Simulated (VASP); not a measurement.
# YPO4 (Xenotime-(Y)) (I4_1/amd) in VASP: further runs

One crystal, YPO4 (Xenotime-(Y)), is run at these levels: PBE; tasks: single point.

Everything below comes from runs of VASP 6.6.1. Logs are shortened: lines on timing, memory, paths and dates and some standing lists are left out, and cuts for length are marked.

**1. The crystal as given**

The structure is tetragonal, space group I4_1/amd (No. 141). Conventional cell: a = 6.895 Å, b = 6.895 Å, c = 6.028 Å, α = 90.00°, β = 90.00°, γ = 90.00°. Y (site symmetry -4m2) is surrounded by 8 O at 2.31 to 2.38 Å. P (site symmetry -4m2) is surrounded by 4 O at 1.54 Å. O (site symmetry m) is surrounded by 1 P at 1.54 Å.

**2. Single point, PBE**

INCAR

```
PREC     = Accurate       # precision mode
ENCUT    = 520            # plane-wave cutoff, eV
EDIFF    = 1E-7           # SCF threshold, eV
ISMEAR   = 0              # smearing method
SIGMA    = 0.1            # smearing width, eV
LREAL    = False          # projectors in reciprocal space
LASPH    = True           # aspherical terms in the spheres
NELM     = 100            # most SCF steps
ALGO     = Fast           # electronic algorithm
ISIF     = 2              # what is computed and relaxed
LWAVE    = False          # write WAVECAR
LCHARG   = False          # write CHGCAR
GGA      = PE             # functional
NBANDS   = 52             # bands
```

KPOINTS

```
regular mesh
0
Gamma
  4 4 4
```

POSCAR

```
YPO4
1.0
   -3.4473500000      3.4473500000      3.0138000000
    3.4473500000     -3.4473500000      3.0138000000
    3.4473500000      3.4473500000     -3.0138000000
Y P O
2 2 8
Direct
    0.7500000000      0.2500000000      0.5000000000
    0.0000000000      0.0000000000      0.0000000000
    0.5000000000      0.5000000000      0.0000000000
    0.2500000000      0.7500000000      0.5000000000
    0.1661000000      0.3408000000      0.8253000000
    0.0908000000      0.7655000000      0.6747000000
    0.5155000000      0.3408000000      0.1747000000
    0.0908000000      0.4161000000      0.3253000000
    0.5839000000      0.9092000000      0.6747000000
    0.6592000000      0.8339000000      0.1747000000
    0.2345000000      0.9092000000      0.3253000000
    0.6592000000      0.4845000000      0.8253000000
```

Potentials or basis: VASP PAW PBE potentials, release 64 (Y_sv, P, O).

Started as:

```
cat potpaw_PBE.64/Y_sv/POTCAR potpaw_PBE.64/P/POTCAR potpaw_PBE.64/O/POTCAR > POTCAR
mpirun -np 1 vasp_std > vasp.out
```

OUTCAR:

```text
PREC = Accurate
   ENCUT = 520
   EDIFF = 1E-7
   ISMEAR = 0
   LREAL = False
   LASPH = True
   NELM = 100
   ISIF = 2
   GGA = PE

 ion  position               nearest neighbor table
   1  0.750  0.250  0.500-   5 2.31   7 2.31  10 2.31  12 2.31   8 2.38   9 2.38   6 2.38  11 2.38
                             4 3.01   4 3.01   2 3.76   2 3.76   2 3.76   2 3.76
   2  0.000  0.000  0.000-   6 2.31   8 2.31   9 2.31  11 2.31  10 2.38   5 2.38   7 2.38  12 2.38
                             3 3.01   3 3.01   1 3.76   1 3.76   1 3.76   1 3.76
   3  0.500  0.500  0.000-   5 1.54   7 1.54  10 1.54  12 1.54   2 3.01   2 3.01
   4  0.250  0.750  0.500-   6 1.54   8 1.54   9 1.54  11 1.54   1 3.01   1 3.01
   5  0.166  0.341  0.825-   3 1.54   1 2.31   2 2.38
   6  0.091  0.766  0.675-   4 1.54   2 2.31   1 2.38
   7  0.516  0.341  0.175-   3 1.54   1 2.31   2 2.38
   8  0.091  0.416  0.325-   4 1.54   2 2.31   1 2.38
   9  0.584  0.909  0.675-   4 1.54   2 2.31   1 2.38
  10  0.659  0.834  0.175-   3 1.54   1 2.31   2 2.38
  11  0.234  0.909  0.325-   4 1.54   2 2.31   1 2.38
  12  0.659  0.484  0.825-   3 1.54   1 2.31   2 2.38

  LATTYP: Found a body centered tetragonal cell.
 ALAT       =     6.8947000000
 C/A-ratio  =     0.8742367326

  Lattice vectors:

 A1 = (  -3.4473500000,   3.4473500000,   3.0138000000)
 A2 = (   3.4473500000,  -3.4473500000,   3.0138000000)
 A3 = (   3.4473500000,   3.4473500000,  -3.0138000000)

Analysis of symmetry for initial positions (statically):
=====================================================================
 Subroutine PRICEL returns:
 Original cell was already a primitive cell.

 Routine SETGRP: Setting up the symmetry group for a
 body centered tetragonal supercell.

 Subroutine GETGRP returns: Found 16 space group operations
 (whereof  8 operations were pure point group operations)
 out of a pool of 16 trial point group operations.

The static configuration has the point symmetry D_2d.
 The point group associated with its full space group is D_4h.

Analysis of symmetry for dynamics (positions and initial velocities):
=====================================================================
 Subroutine PRICEL returns:
 Original cell was already a primitive cell.

 Routine SETGRP: Setting up the symmetry group for a
 body centered tetragonal supercell.

 Subroutine GETGRP returns: Found 16 space group operations
 (whereof  8 operations were pure point group operations)
 out of a pool of 16 trial point group operations.

The dynamic configuration has the point symmetry D_2d.
 The point group associated with its full space group is D_4h.

 Subroutine INISYM returns: Found 16 space group operations
 (whereof  8 operations are pure point group operations),
 and found     1 'primitive' translations

----------------------------------------------------------------------------------------

                                     Primitive cell

  volume of cell :     143.2667

  direct lattice vectors                    reciprocal lattice vectors
    -3.447350000  3.447350000  3.013800000     0.000000000  0.145038943  0.165903511
     3.447350000 -3.447350000  3.013800000     0.145038943  0.000000000  0.165903511
     3.447350000  3.447350000 -3.013800000     0.145038943  0.145038943  0.000000000

  length of vectors
     5.731617092  5.731617092  5.731617092     0.220363948  0.220363948  0.205116040

  position of ions in fractional coordinates (direct lattice)
     0.750000000  0.250000000  0.500000000
     0.000000000  0.000000000  0.000000000
     0.500000000  0.500000000  0.000000000
     0.250000000  0.750000000  0.500000000
     0.166100000  0.340800000  0.825300000
     0.090800000  0.765500000  0.674700000
     0.515500000  0.340800000  0.174700000
     0.090800000  0.416100000  0.325300000
     0.583900000  0.909200000  0.674700000
     0.659200000  0.833900000  0.174700000
     0.234500000  0.909200000  0.325300000
     0.659200000  0.484500000  0.825300000

  ion indices of the primitive-cell ions
   primitive index   ion index
                 1           1
                 2           2
                 3           3
                 4           4
                 5           5
                 6           6
                 7           7
                 8           8
                 9           9
                10          10
                11          11
                12          12

----------------------------------------------------------------------------------------

 KPOINTS: regular mesh

Automatic generation of k-mesh.
 Grid dimensions read from file:
 generate k-points for:    4    4    4

 Generating k-lattice:

  Cartesian coordinates                     Fractional coordinates (reciprocal lattice)
     0.000000000  0.036259736  0.041475878     0.250000000  0.000000000  0.000000000
     0.036259736  0.000000000  0.041475878     0.000000000  0.250000000  0.000000000
     0.036259736  0.036259736  0.000000000     0.000000000  0.000000000  0.250000000

  Length of vectors
     0.055090987  0.055090987  0.051279010

  Shift w.r.t. Gamma in fractional coordinates (k-lattice)
     0.000000000  0.000000000  0.000000000

 Subroutine IBZKPT returns following result:
 ===========================================

 Found     13 irreducible k-points:

 Following reciprocal coordinates:
            Coordinates               Weight
  0.000000  0.000000  0.000000      1.000000
  0.250000  0.000000  0.000000      8.000000
  0.500000  0.000000  0.000000      4.000000
  0.250000  0.250000  0.000000      8.000000
  0.500000  0.250000  0.000000     16.000000
 -0.250000  0.250000  0.000000      4.000000
  0.500000  0.500000  0.000000      2.000000
  0.250000  0.250000  0.250000      2.000000
 -0.250000  0.250000  0.250000      4.000000
  0.500000  0.500000  0.250000      4.000000
 -0.250000  0.500000  0.250000      8.000000
 -0.250000 -0.250000  0.250000      2.000000
  0.500000  0.500000  0.500000      1.000000
   k-points           NKPTS =     13   k-points in BZ     NKDIM =     13   number of bands    NBANDS=     52
   number of dos      NEDOS =    301   number of ions     NIONS =     12
   total plane-waves  NPLWV = 110592
   dimension x,y,z NGX =    48 NGY =   48 NGZ =   48
   dimension x,y,z NGXF=    96 NGYF=   96 NGZF=   96
   ions per type =               2   2   8
   NGX,Y,Z   is equivalent  to a cutoff of  13.92, 13.92, 13.92 a.u.
   NGXF,Y,Z  is equivalent  to a cutoff of  27.84, 27.84, 27.84 a.u.
 SYSTEM =  unknown system
   PREC   = accura    normal or accurate (medium, high low for compatibility)
   ISTART =      0    job   : 0-new  1-cont  2-samecut
   ICHARG =      2    charge: 1-file 2-atom 10-const
   ISPIN  =      1    spin polarized calculation?
   LNONCOLLINEAR =      F non collinear calculations
   LSORBIT =      F    spin-orbit coupling
   LASPH  =      T    aspherical Exc in radial PAW
   ENCUT  =  520.0 eV  38.22 Ry    6.18 a.u.  10.66 10.66 10.66*2*pi/ulx,y,z
   NELM   =    100;   NELMIN=  2; NELMDL= -5     # of ELM steps
   EDIFF  = 0.1E-06   stopping-criterion for ELM
   LREAL  =      F    real-space projection
   EDIFFG = 0.1E-05   stopping-criterion for IOM
   NSW    =      0    number of steps for IOM
   IBRION =     -1    ionic relax: 0-MD 1-quasi-New 2-CG
   NFREE  =      0    steps in history (QN), initial steepest desc. (CG)
   ISIF   =      2    stress and relaxation
   ISYM   =      2    0-nonsym 1-usesym 2-fastsym
   POTIM  = 0.5000    time-step for ionic-motion
   TEBEG  =    0.0;   TEEND  =   0.0 temperature during run
   PSTRESS=    0.0 pullay stress
   NELECT =      80.0000    total number of electrons
   NUPDOWN=      -1.0000    fix difference up-down
   EMIN   =  10.00;   EMAX   =-10.00  energy-range for DOS
   EFERMI =   0.00;   METHOD = LEGACY
   ISMEAR =     0;   SIGMA  =   0.10  broadening in eV -4-tet -1-fermi 0-gaus
   EFERMI_NEDOS =   21; number of points for ismear=-14 and -15
   IALGO  =     68    algorithm
   IMIX   =      4    mixing-type and parameters
     AMIX     =   0.40;   BMIX     =  1.00
     AMIX_MAG =   1.60;   BMIX_MAG =  1.00
  volume/ion in A,a.u.               =      11.94        80.57
  Fermi-wavevector in a.u.,A,eV,Ry     =   1.348103  2.547545 24.726982  1.817382
  Thomas-Fermi vector in A             =   2.475799
   LORBIT       =      0    0 simple, 1 ext, 2 COOP (PROOUT), +10 PAW based schemes
   GGA     = PE    functional components
   LHFCALC =     F    Hartree Fock is set to
   AEXX    =    0.0000 exact exchange contribution
   IVDW    =     0    specifies the selected vdW correction
   LEPSILON=     F    determine dielectric tensor
   LRPA    =     F    only Hartree local field effects (RPA)
 non-spin polarized calculation
 RMM-DIIS sequential band-by-band and
 Gauss-broadening in eV      SIGMA  =   0.10
  energy-cutoff  :      520.00
  volume of cell :      143.27
 maximum number of plane-waves:      3883
 NGX is ok and might be reduce to    48
   NGX = 21   NGY = 21   NGZ = 21

 number of electron      79.9999999 magnetization

 Free energy of the ion-electron system (eV)
  ---------------------------------------------------
  ext. energy  EPLUGINS =         0.00000000
  ---------------------------------------------------
  free energy    TOTEN  =       -99.76223212 eV

  energy without entropy =      -99.76223212  energy(sigma->0) =      -99.76223212

 E-fermi :   2.8969     XC(G=0): -10.4371

 val. band max:        2.3215179278   @ k =   0.0000   0.0000   0.0000
 cond. band min:       8.3155801506   @ k =  -0.2500   0.2500   0.0000
 fundamental gap:      5.9940622227
 Fermi energy:         2.8968556554

 k-point     1 :       0.0000    0.0000    0.0000
  band No.  band energies     occupation
      1     -37.6256      2.00000
      2     -37.5906      2.00000
      3     -18.2944      2.00000
      4     -18.1873      2.00000
      5     -18.1873      2.00000
      6     -18.1625      2.00000
[... 44 lines left out ...]
     51      12.0331      0.00000
     52      12.3692      0.00000

 k-point     2 :       0.2500    0.0000    0.0000
  band No.  band energies     occupation
      1     -37.6218      2.00000
      2     -37.5942      2.00000
      3     -18.8028      2.00000
      4     -18.5071      2.00000
      5     -18.1913      2.00000
      6     -18.0539      2.00000
[... 44 lines left out ...]
     51      11.7572      0.00000
     52      12.3433      0.00000

 k-point     3 :       0.5000    0.0000    0.0000
  band No.  band energies     occupation
      1     -37.6166      2.00000
      2     -37.5993      2.00000
      3     -18.9960      2.00000
      4     -18.7416      2.00000
      5     -18.1952      2.00000
      6     -17.8575      2.00000
[... 44 lines left out ...]
     51      11.7644      0.00000
     52      12.2703      0.00000
[... 441 lines left out ...]
 k-point    12 :      -0.2500   -0.2500    0.2500
  band No.  band energies     occupation
      1     -37.6202      2.00000
      2     -37.5957      2.00000
      3     -18.9668      2.00000
      4     -18.5746      2.00000
      5     -18.1956      2.00000
      6     -18.1956      2.00000
[... 44 lines left out ...]
     51      11.2856      0.00000
     52      12.0573      0.00000

 k-point    13 :       0.5000    0.5000    0.5000
  band No.  band energies     occupation
      1     -37.6080      2.00000
      2     -37.6080      2.00000
      3     -18.2732      2.00000
      4     -18.2732      2.00000
      5     -18.2284      2.00000
      6     -18.2284      2.00000
[... 44 lines left out ...]
     51      12.0475      0.00000
     52      12.0501      0.00000

------------------------ aborting loop because EDIFF is reached ----------------------------------------

  FORCE on cell =-STRESS in cart. coord.  units (eV):
  Direction    XX          YY          ZZ          XY          YZ          ZX
  --------------------------------------------------------------------------------------
  -------------------------------------------------------------------------------------
  Total        4.2251550      4.2251550      4.6282585      0.0000000     -0.0000000      0.0000000
  in kB       47.2506788     47.2506788     51.7586590      0.0000000     -0.0000000      0.0000000
  external PRESSURE =      48.7533389 kB  Pullay stress =       0.0000000 kB

 VOLUME and BASIS-vectors are now :
 -----------------------------------------------------------------------------
  energy-cutoff  :      520.00
  volume of cell :      143.27
      direct lattice vectors                 reciprocal lattice vectors
    -3.447350000  3.447350000  3.013800000     0.000000000  0.145038943  0.165903511
     3.447350000 -3.447350000  3.013800000     0.145038943  0.000000000  0.165903511
     3.447350000  3.447350000 -3.013800000     0.145038943  0.145038943  0.000000000

 POSITION                                       TOTAL-FORCE (eV/Angst)
 -----------------------------------------------------------------------------------
      0.00000      3.44735      1.50690         0.000000      0.000000      0.000000
      0.00000      0.00000      0.00000         0.000000      0.000000      0.000000
      0.00000      0.00000      3.01380         0.000000      0.000000      0.000000
      3.44735      0.00000      1.50690         0.000000      0.000000      0.000000
      3.44735      2.24285     -0.95959        -0.000000     -0.420965     -0.322599
      4.65185      0.00000      0.54731         0.420965      0.000000     -0.322599
      0.00000      1.20450      2.05421         0.000000      0.420965     -0.322599
      2.24285      0.00000      0.54731        -0.420965      0.000000     -0.322599
      3.44735      1.20450      2.46649         0.000000      0.420965      0.322599
      1.20450     -0.00000      3.97339         0.420965      0.000000      0.322599
      3.44735     -1.20450      2.46649         0.000000     -0.420965      0.322599
      2.24285      3.44735      0.95959        -0.420965      0.000000      0.322599
 -----------------------------------------------------------------------------------
    total drift:                                0.000000     -0.000000      0.000000

  FREE ENERGIE OF THE ION-ELECTRON SYSTEM (eV)
  ---------------------------------------------------
  free  energy   TOTEN  =       -99.7622321208 eV

  energy  without entropy=      -99.7622321208  energy(sigma->0) =      -99.76223212
```

Wall time 3.1 min (1 thread of Intel Xeon 6975P-C (Granite Rapids), shared host); peak memory 0.38 GiB.

Results:

| Quantity | Value |
| --- | --- |
| Free energy | -99.7622 eV |
| Pressure | 4.9 GPa |
| Largest force | 0.530 eV/Å |
| Band gap on the k mesh | 5.99 eV, indirect (least direct gap 6.17 eV) |

Forces on the atoms (eV/Å):
```
Y    0.000  0.000  0.000
Y    0.000  0.000  0.000
P    0.000  0.000  0.000
P    0.000  0.000  0.000
O    0.000 -0.421 -0.323
O    0.421  0.000 -0.323
O    0.000  0.421 -0.323
O   -0.421  0.000 -0.323
O    0.000  0.421  0.323
O    0.421  0.000  0.323
O    0.000 -0.421  0.323
O   -0.421  0.000  0.323
```

A k mesh can miss the band edges. As with any semilocal functional, this PBE gap is likely too small.

**3. Single point, PBE**

This run uses another cell than the first one, of 12.27 Å³/atom, 1.028 times its volume.

INCAR

```
SYSTEM = YPO4
PREC = Accurate ; ENCUT = 520
EDIFF = 1E-7 ; ISMEAR = 0
SIGMA = 0.02 ; LREAL = .FALSE.
LASPH = .TRUE. ; NELM = 100
ALGO = Fast ; ISIF = 2
LWAVE = .FALSE. ; LCHARG = .FALSE.
GGA = PE ; NBANDS = 52
```

KPOINTS

```
Automatic mesh
0
G
  6 6 6
  0 0 0
```

POSCAR

```
YPO4
1.0
   -3.4877619560      3.4877619560      3.0271456670
    3.4877619560     -3.4877619560      3.0271456670
    3.4877619560      3.4877619560     -3.0271456670
Y P O
2 2 8
Direct
    0.7500000000      0.2500000000      0.5000000000
    0.0000000000      0.0000000000      0.0000000000
    0.5000000000      0.5000000000      0.0000000000
    0.2500000000      0.7500000000      0.5000000000
    0.1651241208      0.3392509421      0.8258731787
    0.0892509421      0.7633777633      0.6741268213
    0.5133777633      0.3392509421      0.1741268213
    0.0892509421      0.4151241208      0.3258731787
    0.5848758792      0.9107490579      0.6741268213
    0.6607490579      0.8348758792      0.1741268213
    0.2366222367      0.9107490579      0.3258731787
    0.6607490579      0.4866222367      0.8258731787
```

Potentials or basis: VASP PAW PBE potentials, release 64 (Y_sv, P, O).

Started as:

```
cat potpaw_PBE.64/Y_sv/POTCAR potpaw_PBE.64/P/POTCAR potpaw_PBE.64/O/POTCAR > POTCAR
mpirun -np 1 vasp_std > vasp.out
```

It took 16 min on 1 thread of AMD EPYC 7R13 (Zen 3), shared host; peak memory 0.42 GiB.

The run converged. Its results:

| Quantity | Value |
| --- | --- |
| Free energy | -99.8257 eV |
| Pressure | -0.4 GPa |
| Largest force | 0.053 eV/Å |
| Band gap on the k mesh | 5.89 eV, indirect (least direct gap 5.91 eV) |

Forces on the atoms (eV/Å):
```
Y    0.000  0.000  0.000
Y    0.000  0.000  0.000
P    0.000  0.000  0.000
P    0.000  0.000  0.000
O    0.000  0.035  0.040
O   -0.035  0.000  0.040
O    0.000 -0.035  0.040
O    0.035  0.000  0.040
O    0.000 -0.035 -0.040
O   -0.035  0.000 -0.040
O    0.000  0.035 -0.040
O    0.035  0.000 -0.040
```

Stress tensor (GPa, compression positive):
```
-0.47  0.00  0.00
 0.00 -0.47  0.00
 0.00  0.00 -0.31
```

Levels at points of the mesh, in eV from the valence-band top:
```tsv
k point	band 38	band 39	band 40	band 41	band 42	band 43
(0.00, 0.00, 0.00)	-0.50	-0.47	0.00	5.91	6.14	6.85
(0.50, 0.00, 0.00)	-0.78	-0.18	-0.16	6.25	6.39	6.89
(0.50, 0.50, 0.00)	-0.73	-0.43	-0.43	5.97	5.97	6.97
(0.50, 0.50, 0.50)	-0.96	-0.66	-0.66	6.64	6.64	6.97
```

A k mesh can miss the band edges. Expect the measured gap to be larger: semilocal functionals such as PBE lack the derivative discontinuity.
